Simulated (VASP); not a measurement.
# Li3Ga2 (R-3m) in VASP: single point with r2SCAN

Aim: the single point of Li3Ga2 with r2SCAN.

All numbers are computed with VASP 6.6.1; they aren't measurements. Logs are shortened: lines on timing, memory, paths and dates and some standing lists are left out, and cuts for length are marked.

**1. The cell of the first run**

The structure is trigonal, space group R-3m (No. 166). The conventional cell has a = 4.402 Å, b = 4.402 Å, c = 14.104 Å, α = 90.00°, β = 90.00°, γ = 120.00°. Li (site symmetry 3m) has 7 Li at 2.70 to 3.24 Å and 7 Ga at 2.70 to 3.11 Å within 3.6 Å. Within 3.6 Å of Li (site symmetry -3m) lie 6 Li at 2.73 Å and 8 Ga at 2.79 to 3.18 Å. Within 3.5 Å of Ga (site symmetry 3m) lie 3 Ga at 2.69 Å and 11 Li at 2.70 to 3.18 Å.

**2. Single point, r2SCAN (15.78 Å³/atom)**

Contents of POSCAR:

```
Li3Ga2
1.0
    2.2011477575      1.2708332503      4.7013864553
   -2.2011477575      1.2708332503      4.7013864553
    0.0000000000     -2.5416665007      4.7013864553
Li Ga
3 2
Direct
    0.4043796531      0.4043796531      0.4043796531
    0.5956203469      0.5956203469      0.5956203469
    0.0000000000      0.0000000000      0.0000000000
    0.8020357736      0.8020357736      0.8020357736
    0.1979642264      0.1979642264      0.1979642264
```

Contents of INCAR.step1:

```
SYSTEM = Li3Ga2
  ALGO = Normal
  EDIFF = 1E-4
  ENCUT = 520
  GGA = PE
  ISMEAR = 0
  LASPH = .TRUE.
  LCHARG = .FALSE.
  LREAL = .FALSE.
  LWAVE = .TRUE.
  NBANDS = 26
  NELM = 100
  PREC = Accurate
  SIGMA = 0.1
```

Contents of INCAR.step2:

```
SYSTEM = Li3Ga2
  ALGO = Normal
  EDIFF = 1E-7
  ENCUT = 520
  ISIF = 2
  ISMEAR = 0
  ISTART = 1
  LASPH = .TRUE.
  LCHARG = .TRUE.
  LELF = .TRUE.
  LMIXTAU = .TRUE.
  LREAL = .FALSE.
  LVHAR = .TRUE.
  LWAVE = .FALSE.
  METAGGA = R2SCAN
  NBANDS = 26
  NELM = 100
  PREC = Accurate
  SIGMA = 0.1
```

Contents of KPOINTS:

```
k-points
0
G
  12 12 12
  0 0 0
```

Potentials or basis: VASP PAW PBE potentials, release 64 (Li_sv, Ga_d).

Run with:

```
cat potpaw_PBE.64/Li_sv/POTCAR potpaw_PBE.64/Ga_d/POTCAR > POTCAR
cp INCAR.step1 INCAR
mpirun -np 1 vasp_std > vasp.out
cp INCAR.step2 INCAR
mpirun -np 1 vasp_std > vasp.out
```

OUTCAR:

```text
SYSTEM = Li3Ga2
   EDIFF = 1E-7
   ENCUT = 520
   ISIF = 2
   ISMEAR = 0
   ISTART = 1
   LASPH = .TRUE.
   LREAL = .FALSE.
   METAGGA = R2SCAN
   NELM = 100
   PREC = Accurate

 ion  position               nearest neighbor table
   1  0.404  0.404  0.404-   4 2.70   4 2.70   4 2.70
   2  0.596  0.596  0.596-   5 2.70   5 2.70   5 2.70
   3  0.000  0.000  0.000-
   4  0.802  0.802  0.802-   5 2.69   5 2.69   5 2.69   1 2.70   1 2.70   1 2.70
   5  0.198  0.198  0.198-   4 2.69   4 2.69   4 2.69   2 2.70   2 2.70   2 2.70

  LATTYP: Found a trigonal (rhomboedric) cell.
 ALAT       =     5.3444460146
 COS(alpha) =     0.6607475444

  Lattice vectors:

 A1 = (   2.2011477575,   1.2708332503,   4.7013864553)
 A2 = (  -2.2011477575,   1.2708332503,   4.7013864553)
 A3 = (   0.0000000000,  -2.5416665007,   4.7013864553)

Analysis of symmetry for initial positions (statically):
=====================================================================
 Subroutine PRICEL returns:
 Original cell was already a primitive cell.

 Routine SETGRP: Setting up the symmetry group for a
 trigonal (rhombohedral) supercell.

 Subroutine GETGRP returns: Found 12 space group operations
 (whereof 12 operations were pure point group operations)
 out of a pool of 12 trial point group operations.

The static configuration has the point symmetry D_3d.

Analysis of symmetry for dynamics (positions and initial velocities):
=====================================================================
 Subroutine PRICEL returns:
 Original cell was already a primitive cell.

 Routine SETGRP: Setting up the symmetry group for a
 trigonal (rhombohedral) supercell.

 Subroutine GETGRP returns: Found 12 space group operations
 (whereof 12 operations were pure point group operations)
 out of a pool of 12 trial point group operations.

The dynamic configuration has the point symmetry D_3d.

 Subroutine INISYM returns: Found 12 space group operations
 (whereof 12 operations are pure point group operations),
 and found     1 'primitive' translations

----------------------------------------------------------------------------------------

                                     Primitive cell
[... 93 lines left out ...]
   LSORBIT =      F    spin-orbit coupling
   LASPH  =      T    aspherical Exc in radial PAW
   ENCUT  =  520.0 eV  38.22 Ry    6.18 a.u.   9.94  9.94  9.94*2*pi/ulx,y,z
   NELM   =    100;   NELMIN=  2; NELMDL=  0     # of ELM steps
   EDIFF  = 0.1E-06   stopping-criterion for ELM
   LREAL  =      F    real-space projection
   EDIFFG = 0.1E-05   stopping-criterion for IOM
   NSW    =      0    number of steps for IOM
   IBRION =     -1    ionic relax: 0-MD 1-quasi-New 2-CG
   NFREE  =      0    steps in history (QN), initial steepest desc. (CG)
   ISIF   =      2    stress and relaxation
   ISYM   =      2    0-nonsym 1-usesym 2-fastsym
   POTIM  = 0.5000    time-step for ionic-motion
   TEBEG  =    0.0;   TEEND  =   0.0 temperature during run
   PSTRESS=    0.0 pullay stress
   NELECT =      35.0000    total number of electrons
   NUPDOWN=      -1.0000    fix difference up-down
   EMIN   =  10.00;   EMAX   =-10.00  energy-range for DOS
   EFERMI =   0.00;   METHOD = LEGACY
   ISMEAR =     0;   SIGMA  =   0.10  broadening in eV -4-tet -1-fermi 0-gaus
   EFERMI_NEDOS =   21; number of points for ismear=-14 and -15
   IALGO  =     38    algorithm
   IMIX   =      4    mixing-type and parameters
     AMIX     =   0.40;   BMIX     =  1.00
     AMIX_MAG =   1.60;   BMIX_MAG =  1.00
  volume/ion in A,a.u.               =      15.78       106.50
  Fermi-wavevector in a.u.,A,eV,Ry     =   1.248511  2.359344 21.208500  1.558781
  Thomas-Fermi vector in A             =   2.382595
   LORBIT       =      0    0 simple, 1 ext, 2 COOP (PROOUT), +10 PAW based schemes
   METAGGA = R2SCAN    functional components
   LHFCALC =     F    Hartree Fock is set to
   AEXX    =    0.0000 exact exchange contribution
   IVDW    =     0    specifies the selected vdW correction
   LEPSILON=     F    determine dielectric tensor
   LRPA    =     F    only Hartree local field effects (RPA)
 non-spin polarized calculation
 Gauss-broadening in eV      SIGMA  =   0.10
  energy-cutoff  :      520.00
  volume of cell :       78.91
 maximum number of plane-waves:      2154
   NGX = 19   NGY = 19   NGZ = 19

 number of electron      35.0000009 magnetization

 Free energy of the ion-electron system (eV)
  ---------------------------------------------------
  ext. energy  EPLUGINS =         0.00000000
  ---------------------------------------------------
  free energy    TOTEN  =       -31.85294632 eV

  energy without entropy =      -31.84902242  energy(sigma->0) =      -31.85098437

 E-fermi :   3.5567     XC(G=0): -10.1804

 val. band max:        3.5489328211   @ k =  -0.2500   0.4167   0.2500
 cond. band min:       3.5660499480   @ k =   0.1667   0.1667   0.0833
 fundamental gap:      0.0171171269
 Fermi energy:         3.5566604987

 k-point     1 :       0.0000    0.0000    0.0000
  band No.  band energies     occupation
      1     -44.7600      2.00000
      2     -44.4861      2.00000
      3     -44.4711      2.00000
      4     -11.6745      2.00000
      5     -11.6745      2.00000
      6     -11.6181      2.00000
[... 685 lines left out ...]
     25      11.9442      0.00000
     26      13.7908      0.00000

 [... further k-points ...]

------------------------ aborting loop because EDIFF is reached ----------------------------------------

  FORCE on cell =-STRESS in cart. coord.  units (eV):
  Direction    XX          YY          ZZ          XY          YZ          ZX
  --------------------------------------------------------------------------------------
  -------------------------------------------------------------------------------------
  Total       -1.1612164     -1.1612164     -1.1628834      0.0000000      0.0000000      0.0000000
  in kB      -23.5780992    -23.5780992    -23.6119456      0.0000000      0.0000000      0.0000000
  external PRESSURE =     -23.5893814 kB  Pullay stress =       0.0000000 kB

 VOLUME and BASIS-vectors are now :
 -----------------------------------------------------------------------------
  energy-cutoff  :      520.00
  volume of cell :       78.91
      direct lattice vectors                 reciprocal lattice vectors
     2.201147757  1.270833250  4.701386455     0.227154219  0.131147550  0.070901071
    -2.201147757  1.270833250  4.701386455    -0.227154219  0.131147550  0.070901071
     0.000000000 -2.541666501  4.701386455     0.000000000 -0.262295099  0.070901071

 POSITION                                       TOTAL-FORCE (eV/Angst)
 -----------------------------------------------------------------------------------
      0.00000     -0.00000      5.70344         0.000000     -0.000000      0.041549
      0.00000     -0.00000      8.40072         0.000000      0.000000     -0.041549
      0.00000      0.00000      0.00000         0.000000     -0.000000      0.000000
      0.00000     -0.00000     11.31204         0.000000      0.000000     -0.010978
      0.00000     -0.00000      2.79212         0.000000     -0.000000      0.010978
 -----------------------------------------------------------------------------------
    total drift:                                0.000000      0.000000     -0.000000

  FREE ENERGIE OF THE ION-ELECTRON SYSTEM (eV)
  ---------------------------------------------------
  free  energy   TOTEN  =       -31.8529463183 eV

  energy  without entropy=      -31.8490224171  energy(sigma->0) =      -31.85098437
```

OUTCAR.step1:

```text
SYSTEM = Li3Ga2
   EDIFF = 1E-4
   ENCUT = 520
   GGA = PE
   ISMEAR = 0
[... 929 lines left out ...]
      0.00000     -0.00000      8.40072         0.000000     -0.000000      0.036801
      0.00000      0.00000      0.00000         0.000000      0.000000      0.000000
      0.00000     -0.00000     11.31204         0.000000      0.000000     -0.138635
      0.00000     -0.00000      2.79212         0.000000     -0.000000      0.138635
 -----------------------------------------------------------------------------------
    total drift:                                0.000000      0.000000     -0.000000

  FREE ENERGIE OF THE ION-ELECTRON SYSTEM (eV)
  ---------------------------------------------------
  free  energy   TOTEN  =       -13.1712956652 eV

  energy  without entropy=      -13.1668304389  energy(sigma->0) =      -13.16906305
```

Wall time 69 min (1 thread of Intel Xeon 8259CL, shared host); peak memory 0.49 GiB.

Results:

```yaml
Free_energy: -31.8529 eV
Largest_force: 0.042 eV/Å
Band_gap_on_the_k_mesh: zero (an odd number of electrons rules out a gap without spin polarisation)
```

Forces in eV/Å, atoms in the order of the input:
```
Li   0.000  0.000  0.042
Li   0.000  0.000 -0.042
Li   0.000  0.000  0.000
Ga   0.000  0.000 -0.011
Ga   0.000  0.000  0.011
```

Caveat: the cutoff is under 1.25 times the usual one of these potentials, so pressure, stress and relaxed cells hold a basis-set (Pulay) error; the PAW data sets were made with another functional, which shifts forces and pressure a little.
